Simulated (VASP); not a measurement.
# Si (P6/mmm) in VASP: further runs

Runs on Si. Level: PBEsol. Tasks: single point.

Everything below comes from runs of VASP 6.6.1. Logs are shortened: lines on timing, memory, paths and dates and some standing lists are left out, and cuts for length are marked.

### Step 1. Starting point

It takes space group P6/mmm (No. 191, hexagonal). The conventional cell has a = 2.475 Å, b = 2.475 Å, c = 2.325 Å, α = 90.00°, β = 90.00°, γ = 120.00°. Si (site symmetry 6/mmm) has 8 Si at 2.32 to 2.48 Å as nearest neighbours.

This isn't the form of Si at room conditions, which is diamond.

### Step 2. Single point, PBEsol

INCAR

```
SYSTEM = Si
ALGO = Normal
EDIFF = 1E-6
ENCUT = 520
GGA = PS
ISIF = 2
ISMEAR = 1
LASPH = .True.
LCHARG = .False.
LREAL = .False.
LWAVE = .False.
NBANDS = 8
NELM = 80
PREC = Accurate
SIGMA = 0.05
```

KPOINTS

```
k-points
0
Gamma
  10 10 10
  0 0 0
```

POSCAR

```
Si
1.0
    2.4754140967      0.0000000000      0.0000000000
   -1.2377070484      2.1437713013      0.0000000000
    0.0000000000      0.0000000000      2.3245578360
Si
1
Direct
    0.0000000000      0.0000000000      0.0000000000
```

Potentials or basis: VASP PAW PBE potentials, release 64 (Si).

Run with:

```bash
$ cat potpaw_PBE.64/Si/POTCAR > POTCAR
$ mpirun -np 1 vasp_std > vasp.out
```

OUTCAR:

```text
SYSTEM = Si
   EDIFF = 1E-6
   ENCUT = 520
   GGA = PS
   ISIF = 2
   ISMEAR = 1
   LASPH = .True.
   LREAL = .False.
   NELM = 80
   PREC = Accurate

 ion  position               nearest neighbor table
   1  0.000  0.000  0.000-

  LATTYP: Found a hexagonal cell.
 ALAT       =     2.4754140967
 C/A-ratio  =     0.9390581718

  Lattice vectors:

 A1 = (   2.4754140967,   0.0000000000,   0.0000000000)
 A2 = (  -1.2377070484,   2.1437713013,   0.0000000000)
 A3 = (   0.0000000000,   0.0000000000,   2.3245578360)

Analysis of symmetry for initial positions (statically):
=====================================================================
 Subroutine PRICEL returns:
 Original cell was already a primitive cell.

 Routine SETGRP: Setting up the symmetry group for a
 hexagonal supercell.

 Subroutine GETGRP returns: Found 24 space group operations
 (whereof 24 operations were pure point group operations)
 out of a pool of 24 trial point group operations.

The static configuration has the point symmetry D_6h.

Analysis of symmetry for dynamics (positions and initial velocities):
=====================================================================
 Subroutine PRICEL returns:
 Original cell was already a primitive cell.

 Routine SETGRP: Setting up the symmetry group for a
 hexagonal supercell.

 Subroutine GETGRP returns: Found 24 space group operations
 (whereof 24 operations were pure point group operations)
 out of a pool of 24 trial point group operations.

The dynamic configuration has the point symmetry D_6h.

 Subroutine INISYM returns: Found 24 space group operations
 (whereof 24 operations are pure point group operations),
 and found     1 'primitive' translations

----------------------------------------------------------------------------------------

                                     Primitive cell

  volume of cell :      12.3358

  direct lattice vectors                    reciprocal lattice vectors
     2.475414097  0.000000000  0.000000000     0.403972815  0.233233834  0.000000000
    -1.237707048  2.143771301  0.000000000     0.000000000  0.466467668  0.000000000
     0.000000000  0.000000000  2.324557836     0.000000000  0.000000000  0.430189339

  length of vectors
[... 78 lines left out ...]
   ENCUT  =  520.0 eV  38.22 Ry    6.18 a.u.   4.60  4.60  4.32*2*pi/ulx,y,z
   NELM   =     80;   NELMIN=  2; NELMDL= -5     # of ELM steps
   EDIFF  = 0.1E-05   stopping-criterion for ELM
   LREAL  =      F    real-space projection
   EDIFFG = 0.1E-04   stopping-criterion for IOM
   NSW    =      0    number of steps for IOM
   IBRION =     -1    ionic relax: 0-MD 1-quasi-New 2-CG
   NFREE  =      0    steps in history (QN), initial steepest desc. (CG)
   ISIF   =      2    stress and relaxation
   ISYM   =      2    0-nonsym 1-usesym 2-fastsym
   POTIM  = 0.5000    time-step for ionic-motion
   TEBEG  =    0.0;   TEEND  =   0.0 temperature during run
   PSTRESS=    0.0 pullay stress
   NELECT =       4.0000    total number of electrons
   NUPDOWN=      -1.0000    fix difference up-down
   EMIN   =  10.00;   EMAX   =-10.00  energy-range for DOS
   EFERMI =   0.00;   METHOD = LEGACY
   ISMEAR =     1;   SIGMA  =   0.05  broadening in eV -4-tet -1-fermi 0-gaus
   EFERMI_NEDOS =   21; number of points for ismear=-14 and -15
   IALGO  =     38    algorithm
   IMIX   =      4    mixing-type and parameters
     AMIX     =   0.40;   BMIX     =  1.00
     AMIX_MAG =   1.60;   BMIX_MAG =  1.00
  volume/ion in A,a.u.               =      12.34        83.25
  Fermi-wavevector in a.u.,A,eV,Ry     =   1.124707  2.125387 17.210895  1.264965
  Thomas-Fermi vector in A             =   2.261380
   LORBIT       =      0    0 simple, 1 ext, 2 COOP (PROOUT), +10 PAW based schemes
   GGA     = PS    functional components
   LHFCALC =     F    Hartree Fock is set to
   AEXX    =    0.0000 exact exchange contribution
   IVDW    =     0    specifies the selected vdW correction
   LEPSILON=     F    determine dielectric tensor
   LRPA    =     F    only Hartree local field effects (RPA)
 non-spin polarized calculation
 Methfessel and Paxton  Order N= 1 SIGMA  =   0.05
  energy-cutoff  :      520.00
  volume of cell :       12.34
 maximum number of plane-waves:       342
   NGX =  9   NGY =  9   NGZ =  9

 number of electron       4.0000000 magnetization

 Free energy of the ion-electron system (eV)
  ---------------------------------------------------
  ext. energy  EPLUGINS =         0.00000000
  ---------------------------------------------------
  free energy    TOTEN  =        -5.34348081 eV

  energy without entropy =       -5.34347007  energy(sigma->0) =       -5.34347723

 E-fermi :  12.0636     XC(G=0): -11.8406

 val. band max:       11.9670290476   @ k =   0.2000   0.2000   0.1000
 cond. band min:      12.0728425585   @ k =   0.2000   0.2000   0.0000
 fundamental gap:      0.1058135109
 Fermi energy:        12.0635707378

 k-point     1 :       0.0000    0.0000    0.0000
  band No.  band energies     occupation
      1      -3.7334      2.00000
      2      19.7202      0.00000
      3      21.4144      0.00000
      4      24.3846      0.00000
      5      24.3846      0.00000
      6      25.0017      0.00000
      7      25.0017      0.00000
      8      30.7502      0.00000
[... 243 lines left out ...]
 k-point    24 :       0.4000    0.1000    0.1000
  band No.  band energies     occupation
      1       3.0299      2.00000
      2       6.0387      2.00000
      3      14.6815      0.00000
      4      21.8242      0.00000
      5      24.8689      0.00000
      6      27.0749      0.00000
      7      33.3916      0.00000
      8      34.3157      0.00000

 [... further k-points ...]

------------------------ aborting loop because EDIFF is reached ----------------------------------------

  FORCE on cell =-STRESS in cart. coord.  units (eV):
  Direction    XX          YY          ZZ          XY          YZ          ZX
  --------------------------------------------------------------------------------------
  -------------------------------------------------------------------------------------
  Total        2.7115898      2.7115893      1.9560032     -0.0000000     -0.0000000      0.0000000
  in kB      352.1826079    352.1825451    254.0466517     -0.0000000     -0.0000000      0.0000000
  external PRESSURE =     319.4706016 kB  Pullay stress =       0.0000000 kB

 VOLUME and BASIS-vectors are now :
 -----------------------------------------------------------------------------
  energy-cutoff  :      520.00
  volume of cell :       12.34
      direct lattice vectors                 reciprocal lattice vectors
     2.475414097  0.000000000  0.000000000     0.403972815  0.233233834  0.000000000
    -1.237707048  2.143771301  0.000000000     0.000000000  0.466467668  0.000000000
     0.000000000  0.000000000  2.324557836     0.000000000  0.000000000  0.430189339

 POSITION                                       TOTAL-FORCE (eV/Angst)
 -----------------------------------------------------------------------------------
      0.00000      0.00000      0.00000         0.000000      0.000000      0.000000
 -----------------------------------------------------------------------------------
    total drift:                               -0.000000      0.000000      0.000000

  FREE ENERGIE OF THE ION-ELECTRON SYSTEM (eV)
  ---------------------------------------------------
  free  energy   TOTEN  =        -5.3434808148 eV

  energy  without entropy=       -5.3434700735  energy(sigma->0) =       -5.34347723
```

stdout:

```text
POSCAR found type information on POSCAR Si
 POSCAR found :  1 types and       1 ions
 scaLAPACK will be used
 -----------------------------------------------------------------------------
|                                                                             |
|                                                                             |
|     You enforced a specific xc type in the INCAR file but a different       |
|     I HOPE YOU KNOW WHAT YOU ARE DOING!                                     |
|                                                                             |
 -----------------------------------------------------------------------------

 LDA part: xc-table for (Slater+PW92), standard interpolation
 POSCAR, INCAR and KPOINTS ok, starting setup
 FFT: planning ... GRIDC
 FFT: planning ... GRID_SOFT
 FFT: planning ... GRID
 WAVECAR not read
 entering main loop
```

Wall time 2.5 s (1 thread of Intel Xeon 6975P-C (Granite Rapids), shared host); peak memory 0.11 GiB.

Results:

| Property | Result |
| --- | --- |
| Free energy | -5.3435 eV |
| Pressure | 31.9 GPa |
| Band gap on the k mesh | none (metal or under the smearing width) |

Levels at points of the mesh, in eV from the Fermi level:
```tsv
k point	band 1	band 2	band 3	band 4	band 5	band 6	band 7
(0.00, 0.00, 0.00)	-15.80	7.66	9.35	12.32	12.32	12.94	12.94
(0.50, 0.00, 0.00)	-8.14	-8.01	5.98	6.64	15.44	16.29	19.34
(0.00, 0.00, 0.50)	-9.93	-8.50	16.16	16.16	17.00	17.00	17.81
(0.50, 0.00, 0.50)	-3.35	-2.43	-1.29	0.60	10.56	13.08	14.38
```

Caveat: the pressure on the cell as given is tens of GPa; the PAW data sets were made with another functional, which shifts forces and pressure a little.

(Continued in part 2 of 2.)
